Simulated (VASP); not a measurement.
# ZnPt3 (P4/mmm) in VASP: a series of runs

Runs on ZnPt3. Level: PBEsol. Tasks: single point.

Program: VASP 6.6.1. These are calculated values, not measurements. Logs are shortened: lines on timing, memory, paths and dates and some standing lists are left out, and cuts for length are marked.

**1. The cell of the first run**

The structure is tetragonal, space group P4/mmm (No. 123). The conventional cell has a = 3.874 Å, b = 3.874 Å, c = 3.979 Å, α = 90.00°, β = 90.00°, γ = 90.00°. Zn (site symmetry 4/mmm) has 12 Pt at 2.74 to 2.78 Å within 3.6 Å. Within 3.6 Å of Pt (site symmetry mmm) lie 8 Pt at 2.74 to 2.78 Å and 4 Zn at 2.78 Å. Within 3.6 Å of Pt (site symmetry 4/mmm) lie 4 Zn at 2.74 Å and 8 Pt at 2.78 Å.

**2. Single point, PBEsol (14.93 Å³/atom)**

INCAR reads:

```
PREC     = Accurate       # precision mode
ENCUT    = 520            # plane-wave cutoff, eV
EDIFF    = 1E-6           # SCF threshold, eV
ISMEAR   = 0              # smearing method
SIGMA    = 0.15           # smearing width, eV
LREAL    = False          # projectors in reciprocal space
LASPH    = True           # aspherical terms in the spheres
NELM     = 60             # most SCF steps
ALGO     = Fast           # electronic algorithm
ISIF     = 2              # what is computed and relaxed
LWAVE    = False          # write WAVECAR
LCHARG   = False          # write CHGCAR
GGA      = PS             # functional
NBANDS   = 29             # bands
```

KPOINTS reads:

```
regular mesh
0
Gamma
  12 12 12
```

POSCAR reads:

```
ZnPt3
1.0
    3.8740839124      0.0000000000      0.0000000000
    0.0000000000      3.8740839124      0.0000000000
    0.0000000000      0.0000000000      3.9790715865
Zn Pt
1 3
Direct
    0.0000000000      0.0000000000      0.0000000000
    0.0000000000      0.5000000000      0.5000000000
    0.5000000000      0.0000000000      0.5000000000
    0.5000000000      0.5000000000      0.0000000000
```

Potentials or basis: VASP PAW PBE potentials, release 64 (Zn, Pt).

Started as:

```console
$ cat potpaw_PBE.64/Zn/POTCAR potpaw_PBE.64/Pt/POTCAR > POTCAR
$ mpirun -np 1 vasp_std > vasp.out
```

OUTCAR:

```text
PREC = Accurate
   ENCUT = 520
   EDIFF = 1E-6
   ISMEAR = 0
   LREAL = False
   LASPH = True
   NELM = 60
   ISIF = 2
   GGA = PS

 ion  position               nearest neighbor table
   1  0.000  0.000  0.000-   4 2.74   4 2.74   4 2.74   4 2.74   3 2.78   2 2.78   3 2.78   2 2.78
                             3 2.78   2 2.78   3 2.78   2 2.78
   2  0.000  0.500  0.500-   3 2.74   3 2.74   3 2.74   3 2.74   4 2.78   1 2.78   1 2.78   1 2.78
                             4 2.78   4 2.78   4 2.78   1 2.78
   3  0.500  0.000  0.500-   2 2.74   2 2.74   2 2.74   2 2.74   4 2.78   1 2.78   4 2.78   4 2.78
                             1 2.78   4 2.78   1 2.78   1 2.78
   4  0.500  0.500  0.000-   1 2.74   1 2.74   1 2.74   1 2.74   3 2.78   2 2.78   3 2.78   3 2.78
                             3 2.78   2 2.78   2 2.78   2 2.78

  LATTYP: Found a simple tetragonal cell.
 ALAT       =     3.8740839124
 C/A-ratio  =     1.0271000000

  Lattice vectors:

 A1 = (   3.8740839124,   0.0000000000,   0.0000000000)
 A2 = (   0.0000000000,   3.8740839124,   0.0000000000)
 A3 = (   0.0000000000,   0.0000000000,   3.9790715865)

Analysis of symmetry for initial positions (statically):
=====================================================================
 Subroutine PRICEL returns:
 Original cell was already a primitive cell.

 Routine SETGRP: Setting up the symmetry group for a
 simple tetragonal supercell.

 Subroutine GETGRP returns: Found 16 space group operations
 (whereof 16 operations were pure point group operations)
 out of a pool of 16 trial point group operations.

The static configuration has the point symmetry D_4h.

Analysis of symmetry for dynamics (positions and initial velocities):
=====================================================================
 Subroutine PRICEL returns:
 Original cell was already a primitive cell.

 Routine SETGRP: Setting up the symmetry group for a
 simple tetragonal supercell.

 Subroutine GETGRP returns: Found 16 space group operations
 (whereof 16 operations were pure point group operations)
 out of a pool of 16 trial point group operations.

The dynamic configuration has the point symmetry D_4h.

 Subroutine INISYM returns: Found 16 space group operations
 (whereof 16 operations are pure point group operations),
 and found     1 'primitive' translations

----------------------------------------------------------------------------------------

                                     Primitive cell

  volume of cell :      59.7200

  direct lattice vectors                    reciprocal lattice vectors
     3.874083912  0.000000000  0.000000000     0.258125540  0.000000000  0.000000000
     0.000000000  3.874083912  0.000000000     0.000000000  0.258125540  0.000000000
     0.000000000  0.000000000  3.979071586     0.000000000  0.000000000  0.251314906

  length of vectors
     3.874083912  3.874083912  3.979071586     0.258125540  0.258125540  0.251314906

  position of ions in fractional coordinates (direct lattice)
     0.000000000  0.000000000  0.000000000
     0.000000000  0.500000000  0.500000000
     0.500000000  0.000000000  0.500000000
     0.500000000  0.500000000  0.000000000

  ion indices of the primitive-cell ions
   primitive index   ion index
                 1           1
                 2           2
                 3           3
                 4           4

----------------------------------------------------------------------------------------

 KPOINTS: regular mesh

Automatic generation of k-mesh.
 Grid dimensions read from file:
 generate k-points for:   12   12   12

 Generating k-lattice:

  Cartesian coordinates                     Fractional coordinates (reciprocal lattice)
     0.021510462  0.000000000  0.000000000     0.083333333  0.000000000  0.000000000
     0.000000000  0.021510462  0.000000000     0.000000000  0.083333333  0.000000000
     0.000000000  0.000000000  0.020942909     0.000000000  0.000000000  0.083333333

  Length of vectors
     0.021510462  0.021510462  0.020942909

  Shift w.r.t. Gamma in fractional coordinates (k-lattice)
     0.000000000  0.000000000  0.000000000

 Subroutine IBZKPT returns following result:
 ===========================================

 Found    196 irreducible k-points:

 Following reciprocal coordinates:
            Coordinates               Weight
  0.000000  0.000000  0.000000      1.000000
  0.083333  0.000000  0.000000      4.000000
  0.166667  0.000000  0.000000      4.000000
  0.250000  0.000000  0.000000      4.000000
  0.333333  0.000000  0.000000      4.000000
  0.416667  0.000000  0.000000      4.000000
[... 16 lines left out ...]
  0.333333  0.333333  0.000000      4.000000
  0.416667  0.333333  0.000000      8.000000
 [... further k-points ...]
   k-points           NKPTS =    196   k-points in BZ     NKDIM =    196   number of bands    NBANDS=     29
   number of dos      NEDOS =    301   number of ions     NIONS =      4
   total plane-waves  NPLWV =  27000
   dimension x,y,z NGX =    30 NGY =   30 NGZ =   30
   dimension x,y,z NGXF=    60 NGYF=   60 NGZF=   60
   ions per type =               1   3
   NGX,Y,Z   is equivalent  to a cutoff of  12.87, 12.87, 12.53 a.u.
   NGXF,Y,Z  is equivalent  to a cutoff of  25.75, 25.75, 25.07 a.u.
 SYSTEM =  unknown system
   PREC   = accura    normal or accurate (medium, high low for compatibility)
   ISTART =      0    job   : 0-new  1-cont  2-samecut
   ICHARG =      2    charge: 1-file 2-atom 10-const
   ISPIN  =      1    spin polarized calculation?
   LNONCOLLINEAR =      F non collinear calculations
   LSORBIT =      F    spin-orbit coupling
   LASPH  =      T    aspherical Exc in radial PAW
   ENCUT  =  520.0 eV  38.22 Ry    6.18 a.u.   7.20  7.20  7.40*2*pi/ulx,y,z
   NELM   =     60;   NELMIN=  2; NELMDL= -5     # of ELM steps
   EDIFF  = 0.1E-05   stopping-criterion for ELM
   LREAL  =      F    real-space projection
   EDIFFG = 0.1E-04   stopping-criterion for IOM
   NSW    =      0    number of steps for IOM
   IBRION =     -1    ionic relax: 0-MD 1-quasi-New 2-CG
   NFREE  =      0    steps in history (QN), initial steepest desc. (CG)
   ISIF   =      2    stress and relaxation
   ISYM   =      2    0-nonsym 1-usesym 2-fastsym
   POTIM  = 0.5000    time-step for ionic-motion
   TEBEG  =    0.0;   TEEND  =   0.0 temperature during run
   PSTRESS=    0.0 pullay stress
   NELECT =      42.0000    total number of electrons
   NUPDOWN=      -1.0000    fix difference up-down
   EMIN   =  10.00;   EMAX   =-10.00  energy-range for DOS
   EFERMI =   0.00;   METHOD = LEGACY
   ISMEAR =     0;   SIGMA  =   0.15  broadening in eV -4-tet -1-fermi 0-gaus
   EFERMI_NEDOS =   21; number of points for ismear=-14 and -15
   IALGO  =     68    algorithm
   IMIX   =      4    mixing-type and parameters
     AMIX     =   0.40;   BMIX     =  1.00
     AMIX_MAG =   1.60;   BMIX_MAG =  1.00
  volume/ion in A,a.u.               =      14.93       100.75
  Fermi-wavevector in a.u.,A,eV,Ry     =   1.455855  2.751166 28.837719  2.119513
  Thomas-Fermi vector in A             =   2.572841
   LORBIT       =      0    0 simple, 1 ext, 2 COOP (PROOUT), +10 PAW based schemes
   GGA     = PS    functional components
   LHFCALC =     F    Hartree Fock is set to
   AEXX    =    0.0000 exact exchange contribution
   IVDW    =     0    specifies the selected vdW correction
   LEPSILON=     F    determine dielectric tensor
   LRPA    =     F    only Hartree local field effects (RPA)
 non-spin polarized calculation
 RMM-DIIS sequential band-by-band and
 Gauss-broadening in eV      SIGMA  =   0.15
  energy-cutoff  :      520.00
  volume of cell :       59.72
 maximum number of plane-waves:      1629
 NGX is ok and might be reduce to    30
   NGX = 15   NGY = 15   NGZ = 15

 number of electron      41.9999985 magnetization

 Free energy of the ion-electron system (eV)
  ---------------------------------------------------
  ext. energy  EPLUGINS =         0.00000000
  ---------------------------------------------------
  free energy    TOTEN  =       -23.73681133 eV

  energy without entropy =      -23.69577155  energy(sigma->0) =      -23.71629144

 E-fermi :   8.8494     XC(G=0): -13.2301

 val. band max:        8.8484493573   @ k =   0.2500   0.0000   0.3333
 cond. band min:       8.8535622558   @ k =   0.5000   0.3333   0.2500
 fundamental gap:      0.0051128986
 Fermi energy:         8.8494269177

 k-point     1 :       0.0000    0.0000    0.0000
  band No.  band energies     occupation
      1      -1.2216      2.00000
      2       1.5177      2.00000
      3       1.5227      2.00000
      4       1.7505      2.00000
      5       1.7626      2.00000
      6       1.7626      2.00000
[... 21 lines left out ...]
     28      18.5875      0.00000
     29      18.8332      0.00000

 k-point     2 :       0.0833    0.0000    0.0000
  band No.  band energies     occupation
      1      -1.1319      2.00000
      2       1.5458      2.00000
      3       1.5515      2.00000
      4       1.7750      2.00000
      5       1.7783      2.00000
      6       1.7858      2.00000
[... 21 lines left out ...]
     28      18.6562      0.00000
     29      18.9424      0.00000

 k-point     3 :       0.1667    0.0000    0.0000
  band No.  band energies     occupation
      1      -0.8664      2.00000
      2       1.6119      2.00000
      3       1.6384      2.00000
      4       1.8223      2.00000
      5       1.8445      2.00000
      6       1.8516      2.00000
[... 21 lines left out ...]
     28      18.6921      0.00000
     29      19.0805      0.00000

 k-point     4 :       0.2500    0.0000    0.0000
  band No.  band energies     occupation
      1      -0.4370      2.00000
      2       1.6975      2.00000
      3       1.7556      2.00000
      4       1.8850      2.00000
      5       1.9462      2.00000
      6       1.9483      2.00000
[... 21 lines left out ...]
     28      18.8086      0.00000
     29      19.0936      0.00000

 k-point     5 :       0.3333    0.0000    0.0000
  band No.  band energies     occupation
      1       0.1313      2.00000
      2       1.7645      2.00000
      3       1.8692      2.00000
      4       1.9512      2.00000
      5       2.0548      2.00000
      6       2.0576      2.00000
[... 21 lines left out ...]
     28      18.0749      0.00000
     29      18.7713      0.00000
[... 510 lines left out ...]
     28      17.9977      0.00000
     29      20.1179      0.00000

 k-point    22 :       0.5000    0.2500    0.0000
  band No.  band energies     occupation
      1       1.7855      2.00000
      2       1.8471      2.00000
      3       2.0850      2.00000
      4       2.0927      2.00000
      5       2.1653      2.00000
      6       2.3225      2.00000
[... 21 lines left out ...]
     28      17.8900      0.00000
     29      20.5780      0.00000

 k-point    23 :       0.3333    0.3333    0.0000
  band No.  band energies     occupation
      1       1.2152      2.00000
      2       1.9665      2.00000
      3       2.0797      2.00000
      4       2.1302      2.00000
      5       2.1432      2.00000
      6       2.1882      2.00000
[... 21 lines left out ...]
     28      18.7959      0.00000
     29      19.7024      0.00000

 k-point    24 :       0.4167    0.3333    0.0000
  band No.  band energies     occupation
      1       1.6664      2.00000
      2       2.0279      2.00000
      3       2.1099      2.00000
      4       2.1526      2.00000
      5       2.1818      2.00000
      6       2.2892      2.00000
[... 21 lines left out ...]
     28      18.7915      0.00000
     29      19.3508      0.00000

 [... further k-points ...]

------------------------ aborting loop because EDIFF is reached ----------------------------------------

  FORCE on cell =-STRESS in cart. coord.  units (eV):
  Direction    XX          YY          ZZ          XY          YZ          ZX
  --------------------------------------------------------------------------------------
  -------------------------------------------------------------------------------------
  Total       -1.8666682     -1.8666682     -2.8815547      0.0000000     -0.0000000      0.0000000
  in kB      -50.0792607    -50.0792607    -77.3067915      0.0000000     -0.0000000      0.0000000
  external PRESSURE =     -59.1551043 kB  Pullay stress =       0.0000000 kB

 VOLUME and BASIS-vectors are now :
 -----------------------------------------------------------------------------
  energy-cutoff  :      520.00
  volume of cell :       59.72
      direct lattice vectors                 reciprocal lattice vectors
     3.874083912  0.000000000  0.000000000     0.258125540  0.000000000  0.000000000
     0.000000000  3.874083912  0.000000000     0.000000000  0.258125540  0.000000000
     0.000000000  0.000000000  3.979071586     0.000000000  0.000000000  0.251314906

 POSITION                                       TOTAL-FORCE (eV/Angst)
 -----------------------------------------------------------------------------------
      0.00000      0.00000      0.00000         0.000000      0.000000      0.000000
      0.00000      1.93704      1.98954         0.000000      0.000000      0.000000
      1.93704      0.00000      1.98954         0.000000      0.000000      0.000000
      1.93704      1.93704      0.00000         0.000000      0.000000      0.000000
 -----------------------------------------------------------------------------------
    total drift:                                0.000000      0.000000     -0.000000

  FREE ENERGIE OF THE ION-ELECTRON SYSTEM (eV)
  ---------------------------------------------------
  free  energy   TOTEN  =       -23.7368113305 eV

  energy  without entropy=      -23.6957715476  energy(sigma->0) =      -23.71629144
```

Wall time 3 min (1 thread of Intel Xeon Platinum 8559C (Emerald Rapids), shared host); peak memory 0.39 GiB.

What came out:

```yaml
Free_energy: -23.7368 eV
Pressure: -5.9 GPa
Band_gap_on_the_k_mesh: zero (bands 21 and 22 overlap by 1.30 eV)
```

Stress tensor (GPa, compression positive):
```
-5.01  0.00  0.00
 0.00 -5.01  0.00
 0.00  0.00 -7.73
```

Caveat: the cell stands under tension; the PAW data sets were made with another functional, which shifts forces and pressure a little; spin-orbit coupling is left out, which moves the levels of the heavy elements.

**3. Single point, PBEsol (13.77 Å³/atom)**

This run uses another cell than the first one, of 13.77 Å³/atom.

INCAR reads:

```
PREC = Accurate
ENCUT = 520
EDIFF = 1E-6
ISMEAR = 0
SIGMA = 0.15
LREAL = False
LASPH = True
NELM = 100
ALGO = Fast
ISIF = 2
LWAVE = False
LCHARG = False
GGA = PS
NBANDS = 29
```

KPOINTS reads:

```
Automatic mesh
0
Gamma
  12 12 12
```

POSCAR reads:

```
ZnPt3
1.0
    3.7707597110      0.0000000000      0.0000000000
    0.0000000000      3.7707597110      0.0000000000
    0.0000000000      0.0000000000      3.8729472991
Zn Pt
1 3
Direct
    0.0000000000      0.0000000000      0.0000000000
    0.0000000000      0.5000000000      0.5000000000
    0.5000000000      0.0000000000      0.5000000000
    0.5000000000      0.5000000000      0.0000000000
```

Potentials or basis: VASP PAW PBE potentials, release 64 (Zn, Pt).

Started as:

```console
$ cat potpaw_PBE.64/Zn/POTCAR potpaw_PBE.64/Pt/POTCAR > POTCAR
$ mpirun -np 1 vasp_std > vasp.out
```

Wall time 2.9 min (1 thread of Intel Xeon Platinum 8488C (Sapphire Rapids), shared host); peak memory 0.37 GiB.

The run converged. Its results:

```yaml
Free_energy: -23.6161 eV
Pressure: 15.8 GPa
Band_gap_on_the_k_mesh: zero (bands 21 and 22 overlap by 1.31 eV)
```

Stress tensor (GPa, compression positive):
```
17.08  0.00  0.00
 0.00 17.08  0.00
 0.00  0.00 13.25
```

Levels at points of the mesh, in eV from the Fermi level:
```tsv
k point	band 17	band 18	band 19	band 20	band 21	band 22	band 23	band 24	band 25	band 26
(0.00, 0.00, 0.00)	-0.59	0.37	0.65	0.79	0.79	1.07	1.16	1.16	7.48	8.57
(0.50, 0.00, 0.00)	-2.44	-2.26	-2.15	-1.89	-0.71	0.80	5.30	7.07	7.15	7.53
(0.50, 0.50, 0.00)	-2.58	-2.58	-1.64	-1.36	-1.28	0.17	2.38	2.38	8.24	10.62
(0.00, 0.00, 0.50)	-2.39	-2.04	-2.04	-1.95	-0.49	1.07	5.62	7.16	7.16	7.36
(0.50, 0.00, 0.50)	-2.67	-2.65	-1.79	-1.50	-1.46	0.04	2.11	2.11	8.55	10.92
(0.50, 0.50, 0.50)	-1.50	-1.44	-1.44	-1.27	-0.53	0.29	0.42	0.42	4.83	5.41
```

Caveat: the cell stands under pressure; the PAW data sets were made with another functional, which shifts forces and pressure a little; spin-orbit coupling is left out, which moves the levels of the heavy elements.

**4. Single point, PBEsol (13.77 Å³/atom)**

This run uses another cell than the first one, of 13.77 Å³/atom.

INCAR reads:

```
PREC = Accurate ; ENCUT = 520
EDIFF = 1E-7 ; ISMEAR = 0
SIGMA = 0.15 ; LREAL = False
LASPH = True ; NELM = 80
ALGO = Fast ; ISIF = 2
LWAVE = False ; LCHARG = True
GGA = PS ; LELF = True
LVHAR = True ; NBANDS = 29
```

KPOINTS reads:

```
regular mesh
0
Gamma
  12 12 12
```

POSCAR reads:

```
ZnPt3
1.0
    3.8386004762      0.0000000000      0.0000000000
    0.0000000000      3.8386004762      0.0000000000
    0.0000000000      0.0000000000      3.7372614236
Zn Pt
1 3
Direct
    0.0000000000      0.0000000000      0.0000000000
    0.0000000000      0.5000000000      0.5000000000
    0.5000000000      0.0000000000      0.5000000000
    0.5000000000      0.5000000000      0.0000000000
```

Started as:

```console
$ cat potpaw_PBE.64/Zn/POTCAR potpaw_PBE.64/Pt/POTCAR > POTCAR
$ mpirun -np 1 vasp_std > vasp.out
```

Run time: 5.3 min. Hardware: 1 thread of Intel Xeon Platinum 8488C (Sapphire Rapids), shared host; peak memory 0.37 GiB.

Results (log left out):

```yaml
Free_energy: -23.6173 eV
Pressure: 15.8 GPa
Band_gap_on_the_k_mesh: zero (bands 21 and 22 overlap by 1.32 eV)
```

Stress tensor (GPa, compression positive):
```
14.74  0.00  0.00
 0.00 14.74  0.00
 0.00  0.00 17.94
```

Levels at points of the mesh, in eV from the Fermi level:
```
           k point  band 17  band 18  band 19  band 20  band 21  band 22  band 23  band 24  band 25  band 26
(0.00, 0.00, 0.00)    -0.61     0.37     0.71     0.82     0.82     0.97     0.97     1.34     7.50     8.51
(0.50, 0.00, 0.00)    -2.40    -2.15    -2.04    -1.94    -0.57     0.97     5.50     7.01     7.10     7.43
(0.50, 0.50, 0.00)    -2.72    -2.67    -1.83    -1.54    -1.53     0.00     2.02     2.02     8.66    11.01
(0.00, 0.00, 0.50)    -2.46    -2.26    -2.26    -1.87    -0.76     0.72     5.21     7.28     7.28     7.41
(0.50, 0.00, 0.50)    -2.61    -2.60    -1.70    -1.41    -1.33     0.13     2.29     2.29     8.34    10.72
(0.50, 0.50, 0.50)    -1.46    -1.46    -1.43    -1.28    -0.53     0.33     0.33     0.47     4.83     5.49
```

Caveat: the cell stands under pressure; the PAW data sets were made with another functional, which shifts forces and pressure a little; spin-orbit coupling is left out, which moves the levels of the heavy elements.

(Continued in part 2 of 2.)
